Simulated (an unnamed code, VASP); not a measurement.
## AlP: VASP beside the unnamed code

Aim: how closely do two programs agree when they are given the same cell, functional and k mesh? The cell is taken from a series of runs on this material, whose earlier steps may have relaxed, scaled, displaced or heated it; both programs get it as it stands.

Calculated with the unnamed code; plane waves, with VASP 6.6.1 beside it; PBE with D3(BJ).

## Step 1: Starting point

The structure is cubic, space group F-43m (No. 216). The conventional cell has a = 5.452 Å, b = 5.452 Å, c = 5.452 Å, α = 90.00°, β = 90.00°, γ = 90.00°. Al has 4 P at 2.36 Å nearest. Nearest to P lie 4 Al at 2.36 Å. Farther neighbours are not listed.

Structure file:

```cif
data_structure
_symmetry_space_group_name_H-M 'F-43m'
_symmetry_Int_Tables_number 216
_cell_length_a 5.4522
_cell_length_b 5.4522
_cell_length_c 5.4522
_cell_angle_alpha 90.000
_cell_angle_beta 90.000
_cell_angle_gamma 90.000
_cell_volume 162.08
loop_
_atom_site_label
_atom_site_type_symbol
_atom_site_symmetry_multiplicity
_atom_site_Wyckoff_symbol
_atom_site_fract_x
_atom_site_fract_y
_atom_site_fract_z
_atom_site_occupancy
Al1 Al 4 a 0.00000 0.00000 0.00000 1
P1 P 4 d 0.25000 0.25000 0.75000 1
```

## Step 2: VASP: zone-centre phonons, PBE with D3(BJ)

Second derivatives magnify differences that forces hide, and they need a tight electronic threshold.

Lines of VASP's logs that name or quote its potential files are left out.

INCAR

```
SYSTEM = AlP
PREC = Accurate
ENCUT = 500
EDIFF = 1E-08
NELM = 120
ISMEAR = 0
SIGMA = 0.01
LREAL = .FALSE.
ALGO = Normal
GGA = PE
IVDW = 12
NBANDS = 10
LORBIT = 11
LWAVE = .FALSE.
LCHARG = .FALSE.
ISIF = 2
IBRION = 6
NFREE = 2
POTIM = 0.015
NSW = 1
LASPH = .TRUE.
GGA_COMPAT = .FALSE.
EFERMI = MIDGAP
```

POSCAR

```
AlP
1.0
    0.0000000000      2.7261134393      2.7261134393
    2.7261134393      0.0000000000      2.7261134393
    2.7261134393      2.7261134393      0.0000000000
Al P
1 1
Direct
    0.0000000000      0.0000000000      0.0000000000
    0.2500000000      0.2500000000      0.2500000000
```

KPOINTS

```
Automatic mesh
0
Gamma
8 8 8
0 0 0
```

The projector-augmented-wave data sets are Al and P (PBE family, release 64).

Started as:

```bash
$ mpirun -np 1 vasp_std
```

Numbers of over 12 decimals in the logs are rounded to 6 here.

The log of the run:

```text
[banner, memory and clock lines left out]
running    1 mpi-ranks, on    1 nodes
 distrk:  each k-point on    1 cores,    1 groups
 distr:  one band on    1 cores,    1 groups

 POSCAR found type information on POSCAR AlP
 POSCAR found :  2 types and       2 ions
 LDA part: xc-table for (Slater+PW92), standard interpolation
 POSCAR, INCAR and KPOINTS ok, starting setup
 FFT: planning ... GRIDC
 FFT: planning ... GRID_SOFT
 FFT: planning ... GRID
 WAVECAR not read
 entering main loop
       N       E                     dE             d eps       ncg     rms          rms(c)
DAV:   1     0.116140711323E+02    0.11614E+02   -0.32275E+03   580   0.601E+02
DAV:   2    -0.987056208865E+01   -0.21485E+02   -0.20808E+02   788   0.917E+01
DAV:   3    -0.107124971308E+02   -0.84194E+00   -0.84068E+00   736   0.181E+01
DAV:   4    -0.107190858735E+02   -0.65887E-02   -0.65880E-02   716   0.192E+00
DAV:   5    -0.107191783189E+02   -0.92445E-04   -0.92443E-04   710   0.221E-01    0.454E+00
DAV:   6    -0.104105371395E+02    0.30864E+00   -0.64453E-01   630   0.321E+00    0.290E+00
DAV:   7    -0.103667343729E+02    0.43803E-01   -0.22591E-01   720   0.207E+00    0.145E+00
DAV:   8    -0.103671143289E+02   -0.37996E-03   -0.15329E-02   652   0.657E-01    0.223E-01
DAV:   9    -0.103670588591E+02    0.55470E-04   -0.67450E-04   654   0.157E-01    0.912E-02
DAV:  10    -0.103672180357E+02   -0.15918E-03   -0.24350E-04   630   0.902E-02    0.120E-02
DAV:  11    -0.103672202978E+02   -0.22621E-05   -0.28333E-05   772   0.247E-02    0.109E-02
DAV:  12    -0.103672208575E+02   -0.55971E-06   -0.14198E-06   662   0.761E-03    0.438E-03
DAV:  13    -0.103672212099E+02   -0.35244E-06   -0.57395E-07   634   0.378E-03    0.209E-03
DAV:  14    -0.103672211558E+02    0.54117E-07   -0.23412E-08   672   0.840E-04    0.116E-03
DAV:  15    -0.103672211367E+02    0.19111E-07   -0.37938E-09   328   0.328E-04    0.311E-04
DAV:  16    -0.103672211323E+02    0.44543E-08   -0.63552E-10   304   0.150E-04
   1 F= -.10986231E+02 E0= -.10986231E+02  d E =0.000000E+00
[...]
2 F= -.10985069E+02 E0= -.10985069E+02  d E =0.000000E+00
[...]
3 F= -.10985069E+02 E0= -.10985069E+02  d E =0.000000E+00
[...]
4 F= -.10985068E+02 E0= -.10985068E+02  d E =0.000000E+00
 Finite differences progress:
  Degree of freedom:   2/  2
  Displacement:        1/  2
  Total:               3/  4
 bond charge predicted
       N       E                     dE             d eps       ncg     rms          rms(c)
DAV:   1    -0.103649767484E+02    0.10808E-02   -0.32936E-01  1912   0.278E+00    0.205E-01
DAV:   2    -0.103662227686E+02   -0.12460E-02   -0.15944E-02  2142   0.863E-01    0.890E-02
DAV:   3    -0.103660560311E+02    0.16674E-03   -0.52202E-04  2222   0.135E-01    0.316E-02
DAV:   4    -0.103660600764E+02   -0.40453E-05   -0.92410E-05  2156   0.585E-02    0.134E-02
DAV:   5    -0.103660574060E+02    0.26704E-05   -0.14064E-05  2112   0.210E-02    0.565E-03
DAV:   6    -0.103660575662E+02   -0.16019E-06   -0.11020E-06  2098   0.713E-03    0.143E-03
DAV:   7    -0.103660575406E+02    0.25601E-07   -0.20483E-07  2242   0.264E-03    0.275E-04
DAV:   8    -0.103660575443E+02   -0.36798E-08   -0.24709E-08  1886   0.107E-03
   5 F= -.10985068E+02 E0= -.10985068E+02  d E =0.000000E+00
 Finite differences progress:
  Degree of freedom:   2/  2
  Displacement:        2/  2
  Total:               4/  4
```

OUTCAR, selected parts (step 2):

```text
ion  position               nearest neighbor table
   1  0.000  0.000  0.000-   2 2.36   2 2.36   2 2.36   2 2.36
   2  0.250  0.250  0.250-   1 2.36   1 2.36   1 2.36   1 2.36

  LATTYP: Found a face centered cubic cell.
 ALAT       =     5.4522268786

 Subroutine GETGRP returns: Found 24 space group operations
 (whereof 24 operations were pure point group operations)

The static configuration has the point symmetry T_d .

 Found     29 irreducible k-points:

   k-points           NKPTS =     29   k-points in BZ     NKDIM =     29   number of bands    NBANDS=     10

   dimension x,y,z NGX =    28 NGY =   28 NGZ =   28
   dimension x,y,z NGXF=    56 NGYF=   56 NGZF=   56

   ENCUT  =  500.0 eV  36.75 Ry    6.06 a.u.   7.03  7.03  7.03*2*pi/ulx,y,z

   NELECT =       8.0000    total number of electrons

 k-points in reciprocal lattice and weights: Automatic mesh
   0.00000000  0.00000000  0.00000000       0.002
   0.12500000  0.00000000  0.00000000       0.016
   0.25000000  0.00000000  0.00000000       0.016
   0.37500000  0.00000000  0.00000000       0.016
   0.50000000  0.00000000  0.00000000       0.008
   0.12500000  0.12500000  0.00000000       0.012
   0.25000000  0.12500000  0.00000000       0.047
   0.37500000  0.12500000  0.00000000       0.047
   0.50000000  0.12500000  0.00000000       0.047
[...]
-0.37500000  0.50000000  0.12500000       0.023
  -0.25000000  0.50000000  0.25000000       0.012

 Edisp (eV)   -0.61901

 average (electrostatic) potential at core
       1 -74.9962       2 -82.5232

 E-fermi :   5.4253

 k-point     1 :       0.0000    0.0000    0.0000
  band No.  band energies     occupation
      1      -6.9104      2.00000
      2       4.5779      2.00000
      3       4.6201      2.00000
      4       4.6609      2.00000
      5       7.9621      0.00000
      6       9.1724      0.00000
      7       9.1869      0.00000
      8       9.2029      0.00000
      9      13.4591      0.00000
    ...

 k-point     2 :       0.1250    0.0000    0.0000
  band No.  band energies     occupation
      1      -6.7368      2.00000
      2       3.3736      2.00000
      3       4.4565      2.00000
      4       4.5102      2.00000
      5       8.3637      0.00000
      6       9.4575      0.00000
      7       9.4856      0.00000
      8       9.7310      0.00000
      9      12.9612      0.00000
    ...

 k-point     3 :       0.2500    0.0000    0.0000
  band No.  band energies     occupation
      1      -6.2479      2.00000
      2       1.4200      2.00000
      3       4.1591      2.00000
      4       4.2122      2.00000
      5       7.9724      0.00000
      6       9.7598      0.00000
      7       9.8139      0.00000
      8      11.5768      0.00000
      9      12.9210      0.00000
    ...

 Edisp (eV)   -0.61901

  Total      -0.02522    -0.02204    -0.02204     0.00000     0.13283     0.00000
  in kB      -0.99734    -0.87167    -0.87167     0.00000     5.25225     0.00000
  external pressure =       -0.91 kB  Pullay stress =        0.00 kB

  energy-cutoff  :      500.00
  volume of cell :       40.52
      direct lattice vectors                 reciprocal lattice vectors
     0.000000000  2.726113439  2.726113439    -0.183411296  0.183411296  0.183411296
     2.726113439  0.000000000  2.726113439     0.183411296 -0.183411296  0.183411296
     2.726113439  2.726113439  0.000000000     0.183411296  0.183411296 -0.183411296

 POSITION                                       TOTAL-FORCE (eV/Angst)
 -----------------------------------------------------------------------------------
      0.00000      0.00000      0.00000        -0.154948      0.000000      0.000000
      1.34806      1.36306      1.36306         0.154948     -0.000000     -0.000000
 -----------------------------------------------------------------------------------
    total drift:                                0.000021     -0.000000     -0.000000

  FREE ENERGIE OF THE ION-ELECTRON SYSTEM (eV)
  ---------------------------------------------------
  free  energy   TOTEN  =       -10.9850683691 eV

  energy  without entropy=      -10.9850683691  energy(sigma->0) =      -10.98506837

 Eigenvectors and eigenvalues of the dynamical matrix
 ----------------------------------------------------

   1 f  =   13.231706 THz    83.137261 2PiTHz  441.362205 cm-1    54.721915 meV
             X         Y         Z           dx          dy          dz
      0.000000  0.000000  0.000000    -0.000000   -0.731056   -0.000000
      1.363057  1.363057  1.363057     0.000000    0.682318    0.000000

   2 f  =   13.231706 THz    83.137261 2PiTHz  441.362205 cm-1    54.721915 meV
             X         Y         Z           dx          dy          dz
      0.000000  0.000000  0.000000     0.731056    0.000000    0.000000
      1.363057  1.363057  1.363057    -0.682318    0.000000    0.000000

   3 f  =   13.231706 THz    83.137261 2PiTHz  441.362205 cm-1    54.721915 meV
             X         Y         Z           dx          dy          dz
      0.000000  0.000000  0.000000    -0.000000   -0.000000    0.731056
      1.363057  1.363057  1.363057    -0.000000    0.000000   -0.682318

   4 f/i=    0.000086 THz     0.000542 2PiTHz    0.002879 cm-1     0.000357 meV
             X         Y         Z           dx          dy          dz
      0.000000  0.000000  0.000000    -0.637251   -0.106503   -0.219376
      1.363057  1.363057  1.363057    -0.682770   -0.114111   -0.235046

   5 f/i=    0.000086 THz     0.000542 2PiTHz    0.002879 cm-1     0.000357 meV
             X         Y         Z           dx          dy          dz
      0.000000  0.000000  0.000000    -0.184647   -0.190215    0.628714
      1.363057  1.363057  1.363057    -0.197836   -0.203802    0.673623

   6 f/i=    0.000086 THz     0.000542 2PiTHz    0.002879 cm-1     0.000357 meV
             X         Y         Z           dx          dy          dz
      0.000000  0.000000  0.000000     0.159293   -0.646555   -0.148830
      1.363057  1.363057  1.363057     0.170671   -0.692738   -0.159461

 ELASTIC MODULI CONTR FROM IONIC RELAXATION (kBar)
 Direction    XX          YY          ZZ          XY          YZ          ZX
 --------------------------------------------------------------------------------
 XX          -0.0000     -0.0000     -0.0000     -0.0000     -0.0000     -0.0000
 YY          -0.0000     -0.0000     -0.0000     -0.0000     -0.0000     -0.0000
 ZZ          -0.0000     -0.0000     -0.0000     -0.0000     -0.0000     -0.0000
 XY          -0.0000     -0.0000     -0.0000   -300.4979      0.0000      0.0000
 YZ          -0.0000     -0.0000     -0.0000      0.0000   -300.4979      0.0000
 ZX          -0.0000     -0.0000     -0.0000      0.0000      0.0000   -300.4979
 --------------------------------------------------------------------------------

 total charge
# of ion       s       p       d       tot
------------------------------------------
    1        0.396   0.387   0.000   0.783
    2        1.010   1.601   0.000   2.611
--------------------------------------------------
tot          1.406   1.988   0.000   3.394

[... 3 further parts left out ...]
```

CONTCAR:

```
AlP
   1.00000000000000
     0.0000000000000000    2.7261134393000002    2.7261134393000002
     2.7261134393000002    0.0000000000000000    2.7261134393000002
     2.7261134393000002    2.7261134393000002    0.0000000000000000
  Al              P
     1     1
Direct
     0.0000000000000000    0.0000000000000000    0.0000000000000000
     0.2527511694458048    0.2472488305541952    0.2472488305541952
```

The last energy, forces, stress and levels in OUTCAR belong to the last displaced cell, not to the cell of POSCAR.

Levels, forces or a CONTCAR printed for this step are those of its last displaced cell, not of the structure at rest.

(Continued in part 2 of 2.)

[Lines on the potential files, build, host, timing and source positions are cut from VASP's logs without a mark.]

[Logs are printed without paths, hosts, clocks, repeated set-up lines and the standing remarks that a program may print on its own settings, such as how far it seeks lower states.]

[Hosts, paths, dates, database ids (printed as entryN), source tags and the programs' standing remarks are cut or masked in the printed files.]

[VASP runs that did not converge can be left out without a line of their own.]
